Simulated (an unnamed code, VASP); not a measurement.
# Te2Pt (Moncheite) in two plane-wave programs, part 2 of 2

Aim: how closely do two programs agree when they are given the same cell, functional and k mesh?  The cell comes out of the VASP series on this material, whose earlier steps may have relaxed, scaled or displaced it; both programs get it as it stands.

VASP 6.6.1 and the unnamed code.

So far: Starting point; VASP: zone-centre phonons, LDA.

## (3) the unnamed code: zone-centre phonons, LDA

Level of this step: the unnamed code beside VASP: Kohn-Sham DFT, plane waves, LDA (unnamed code).

The unnamed code runs on its default PAW (the set named soft_2) files.

The same cell, functional (in two slightly different forms), mesh and smearing now go to the unnamed code, which takes its cutoff from its data sets.

input.yaml

```yaml
crystal:
  lattice:
    - [4.0172852372, 0.0, 0.0]
    - [-2.0086426186, 3.4790710697, 0.0]
    - [0.0, 0.0, 5.121666101]
  atoms:
    - { symbol: Te, position: [0.3333333333, 0.6666666667, 0.2623624959] }
    - { symbol: Te, position: [0.6666666667, 0.3333333333, 0.7376375041] }
    - { symbol: Pt, position: [0.0, 0.0, 0.0] }
hamiltonian:
  xc: lda
  pseudopotentials: { kind: paw }
kpoints:
  mp_grid: { grid: [11, 11, 8] }
scf:
  occupations: { method: methfessel_paxton, width: 0.2 }
phonons:
  method: dfpt
  qpoints: [[0, 0, 0]]
```

Launch:

```sh
dft run input.yaml --threads 4 --pin off --max-ram 9216MiB --backend cpu --events-out ev --progress --plain --runs-dir out
```

Numbers of over 12 decimals in the logs are rounded to 6 here.

Log:

```text
Engine: dft, aarch64-unknown-linux-gnu
Pseudopotentials: kind: paw
Pseudopotential: Te, paw, valence charge 16, recommended cutoff 420 eV (normal), Te.paw
Pseudopotential: Pt, paw, valence charge 18, recommended cutoff 420 eV (normal), Pt.paw
Functional definition: SPW92
  exchange = slater_x
  correlation = pw_c
Crystal: 3 atoms, lattice volume = 71.583 Å³
Basis set: ecut = 420 eV, 1409 PW (Γ), exchange–correlation on 54×54×72 points (8 copies of the dense FFT grid, shifted against one another)
Bands: 30, of which v1, the nominal top of the filled ones, is band 25 counted from 1 (24 counted from 0)
Symmetry: 12 space group operations
k-points: 270 of 968 (irreducible under 2 space group operations, time reversal used)
Non-local potential: Te, projectors of the file, l = 0: 2, l = 1: 2, l = 2: 2, l = 3: 2
Non-local potential: Pt, projectors of the file, l = 0: 3, l = 1: 2, l = 2: 2, l = 3: 1
PAW form: soft (Blöchl's): semilocal exchange-correlation on the pseudo side does not see the compensation charge
PAW frozen core: Te, regenerated for the run's functional, and the local potential with it (the file was generated under x = pbe(κ = 0.804, μ = 0.219515), c = pbe(β = 0.066725))
PAW frozen core: Pt, regenerated for the run's functional, and the local potential with it (the file was generated under x = pbe(κ = 0.804, μ = 0.219515), c = pbe(β = 0.066725))
PAW one-centre angular grid: Te, 590 points (default); XC on 64 Gauss nodes
PAW one-centre angular grid: Pt, 590 points (default); XC on 64 Gauss nodes
Initial density: superposition of atomic densities (neutral atoms: chi_scale 0, normalization atom), corrected by the library's trained network
Initial wavefunctions: pseudopotential atomic-orbital guess
Functional: x = slater, c = lda
SCF iter   1: F=—  HF=-25900.642957 eV  |F-HF|=—  |Δ(HF+E_count)|=         —  Δρ=6.23e-3  dr2=1.84e-2  ethr=1.77e-3  ⟨swp⟩=5.8  Hψ=33005  notcnv=0
preconditioner: auto → LDOS  [metal: Δε(μ)=0.023 eV  Ē_g=9.085 eV  σ=0.200 eV  W_gap=0.10  n_scr=22 (ndim 8)  ℏωp=20.6 eV  f_vac=0.011  D(μ)=1.41/eV (n_scr^D=8)  β→1.0]
SCF iter   2: F=—  HF=-25900.639811 eV  |F-HF|=—  |Δ(HF+E_count)|=   3.15e-3  S|Δr|=    0.00e0  Δρ=2.84e-3  dr2=8.41e-3  ethr=3.68e-5  ⟨swp⟩=2.0  Hψ=15945  notcnv=0
preconditioner: auto → Kerker (q_TF=auto, 2.570 Å⁻¹)  [metal: Δε(μ)=0.041 eV  Ē_g=9.089 eV  σ=0.200 eV  W_gap=0.17  n_scr=22 (ndim 8)  ℏωp=20.6 eV  f_vac=0.008  D(μ)=1.42/eV (n_scr^D=8)  β→0.5]
SCF iter   3: F=—  HF=-25900.636645 eV  |F-HF|=—  |Δ(HF+E_count)|=   3.17e-3  S|Δr|=    0.00e0  Δρ=9.05e-4  dr2=4.73e-4  ethr=1.68e-5  ⟨swp⟩=2.0  Hψ=13691  notcnv=0
SCF iter   4: F=—  HF=-25900.636512 eV  |F-HF|=—  |Δ(HF+E_count)|=   1.34e-4  S|Δr|=    0.00e0  Δρ=2.40e-4  dr2=7.65e-5  ethr=9.47e-7  ⟨swp⟩=2.1  Hψ=10837  notcnv=0
SCF iter   5: F=—  HF=-25900.636495 eV  |F-HF|=—  |Δ(HF+E_count)|=   1.65e-5  S|Δr|=    0.00e0  Δρ=7.53e-5  dr2=7.12e-6  ethr=1.53e-7  ⟨swp⟩=2.5  Hψ=10536  notcnv=0
SCF iter   6: F=—  HF=-25900.636491 eV  |F-HF|=—  |Δ(HF+E_count)|=   3.90e-6  S|Δr|=    0.00e0  Δρ=2.27e-5  dr2=5.21e-7  ethr=1.42e-8  ⟨swp⟩=2.0  Hψ=10680  notcnv=0
SCF iter   7: F=—  HF=-25900.636493 eV  |F-HF|=—  |Δ(HF+E_count)|=   1.59e-6  S|Δr|=    0.00e0  Δρ=9.47e-6  dr2=1.08e-7  ethr=1.04e-9  ⟨swp⟩=2.2  Hψ=13588  notcnv=0
SCF iter   8: F=—  HF=-25900.636493 eV  |F-HF|=—  |Δ(HF+E_count)|=   1.68e-8  S|Δr|=    0.00e0  Δρ=2.39e-6  dr2=7.82e-9  ethr=2.15e-10  ⟨swp⟩=2.8  Hψ=13417  notcnv=0
SCF iter   9: F=—  HF=-25900.636493 eV  |F-HF|=—  |Δ(HF+E_count)|=   1.18e-9  S|Δr|=    0.00e0  Δρ=7.12e-7  dr2=5.72e-10  ethr=1.56e-11  ⟨swp⟩=2.9  Hψ=13697  notcnv=0
SCF iter  10: F=—  HF=-25900.636493 eV  |F-HF|=—  |Δ(HF+E_count)|=  5.46e-11  S|Δr|=    0.00e0  Δρ=2.16e-7  dr2=3.88e-11  ethr=1.14e-12  ⟨swp⟩=2.4  Hψ=10810  notcnv=0
SCF iter  11: F=-25900.636493 eV  HF=-25900.636493 eV  |F-HF|=7.28e-12  |Δ(HF+E_count)|=  2.18e-11  S|Δr|=    0.00e0  Δρ=5.19e-8  dr2=2.30e-12  ethr=1.00e-12  ⟨swp⟩=7.4  Hψ=37678  notcnv=0
SCF 1 converged in 11 iterations: F = -25900.636493 eV  dr2 = 2.30e-12
  greatest PAW one-centre occupation: 1.000 electrons in one spin orbital (limit 2), on the Pt atom at site 2 (counted from 0), in its partial waves of l = 0
DFPT response loops at Γ: preconditioner auto → Kerker (q_TF=auto, 2.570 Å⁻¹) (partly filled bands, converged f_vac=0.008); β = 1.00, the filter's whole step (`scf.mixing.beta` (0.50) is not read by the response loops under this deck's `scf.mixing.preconditioner`; to damp them name `kerker` or `kerker_dos`, under which they read `scf.mixing.beta`, and type it under 1.00, their step now; both keys bind the ground state too); Broyden in place of MSR1
SCF converged after 11 iterations
Stability not checked: this state was not tested for a lower state beside it, because cold or Methfessel-Paxton smearing, or corrected tetrahedra, fill the levels in a way that the test cannot read (fill_not_monotonic; see scf.lower_state_search)
Free energy (F): -25900.636493 eV
Harris-Foulkes:  -25900.636493 eV  (|F-HF|=7.28e-12)
Internal energy: -25900.633472 eV  (E = F + TS)
E sigma→0 (E₀):  -25900.635738 eV
Entropy (-TS):   -0.003021 eV (-1.007 meV/atom)
Fermi energy:    13.918129 eV
--- Per-component energies (eV) ---
  E_band       = -691.211173
  E_kinetic    = 1005.896730
  E_local      = -4384.398630  (includes V_loc(G=0)·N_el)
  E_nonlocal   = -403.031648
  E_hartree    = 2333.620057
  E_xc         = -510.386339
  E_vxc        = -515.484721  (∫ρ·V_xc dr)
  E_paw        = -18198.536181  (= ΣΔE_a)
  E_vpaw       = -1061.432948  (= ΣTr[D̂ρ^β])
  E_aug_tail   = -0.000137  (compensation charges beyond the density's cutoff)
  E_ewald      = -5745.618517
  E_core_change = 1.821192  (= ΣΔE_core)
  E_smearing   = -0.003021  (= −TS)
  E_closure    = 0.000000  (closes the sum)
  Σ components = -25900.636493   (vs F -25900.636493, Δ=0.00e0)
--- Band table (eV; the first three rows and the last of 270) ---
  k-point 0: bands = [... 21 lower, 11.2210, 13.4397, 13.4397, 14.8569, 14.8569, 15.5325, 16.4982, 18.1742, ... 1 higher]
  k-point 1: bands = [... 21 lower, 11.2409, 13.2807, 13.2807, 15.0585, 15.0742, 15.0742, 16.6430, 18.5177, ... 1 higher]
  k-point 2: bands = [... 21 lower, 11.3043, 12.9855, 12.9855, 14.0906, 15.5390, 15.5390, 17.0702, 19.1181, ... 1 higher]
  k-point 269: bands = [... 21 lower, 10.4575, 10.8406, 11.4151, 12.5692, 14.6985, 15.2310, 17.5547, 19.4111, ... 1 higher]
--- Phonons (Γ-DFPT): 4 representative perturbations + reference, on 270 of 968 k-points (Σ response iterations 12) ---
  k mesh reduced under 2 symmetry operations, with k and −k counted as one. Each operation leaves every solved perturbation unchanged. A smaller set is not used because it would not reduce the number of displacements times k-points to solve
  ASR residual: 9.474e-5 → 0.000e0 eV/Å²; symmetrization residual: 3.688e-5 eV/Å²
  ASR residual per site (eV/Å²): 9.47e-5 9.47e-5 3.09e-5
  Γ frequencies (cm⁻¹): 0.00 0.00 0.00 107.59 107.59 154.41 164.50 173.48 173.48
  non-analytic LO–TO correction: not included (Born effective charges unavailable; polar crystals: no LO–TO splitting at Γ)
--- Phonons (arbitrary-q DFPT): 1 explicit q-point ---
  q = [0, 0, 0] (of the zone-centre solve; hermiticity 5.42e-6, symmetrization 6.94e-7): -0.00 -0.00 -0.00 107.59 107.59 154.41 164.50 173.48 173.48
  sum rule: each row above includes the acoustic sum rule's correction from the zone centre's row sums; it moved no ω² by more than (0.45 cm⁻¹)²
```

The job ended after 65 s (4 threads of Arm Neoverse V2, shared host; peak memory 1.9 GiB).

## (4) Comparison

Known differences besides the PAW data sets themselves: the two LDA forms differ slightly; the data sets hold 50 valence electrons in the unnamed code (default PAW (the set named soft_2) files) and 22 in VASP; the cutoff is 420 eV in the unnamed code and 400 eV in VASP; the unnamed code makes its cores anew for this functional, VASP keeps those of its LDA data sets. Total energies have different zeros and are not compared.

Compared:

| quantity | unnamed code | VASP | difference |
| --- | --- | --- | --- |
| mode 4 to 5 (cm⁻¹) | 107.6 | 108.3 | -0.69 % |
| mode 6 (cm⁻¹) | 154.4 | 155.0 | -0.41 % |
| mode 7 (cm⁻¹) | 164.5 | 164.4 | +0.09 % |
| mode 8 to 9 (cm⁻¹) | 173.5 | 173.8 | -0.16 % |

## (5) Results

| Property | Result |
| --- | --- |
| difference in mode 4 to 5 (zone-centre phonons, LDA) | -0.69 % |

What this shows: The difference in mode 4 to 5 is -0.69 % (zone-centre phonons, LDA), within the 3 % picked in this series as the mark of a large difference. 1 further run on this material is not shown. How closely two codes agree says nothing of how well the functional describes the real material.

[Lines on the potential files, build, host, timing and source positions are cut from VASP's logs without a mark.]

[Logs are printed without paths, hosts, clocks, repeated set-up lines and the standing remarks that a program may print on its own settings, such as how far it seeks lower states.]

[Hosts, paths, dates, database ids (printed as entryN), source tags and the programs' standing remarks are cut or masked in the printed files.]
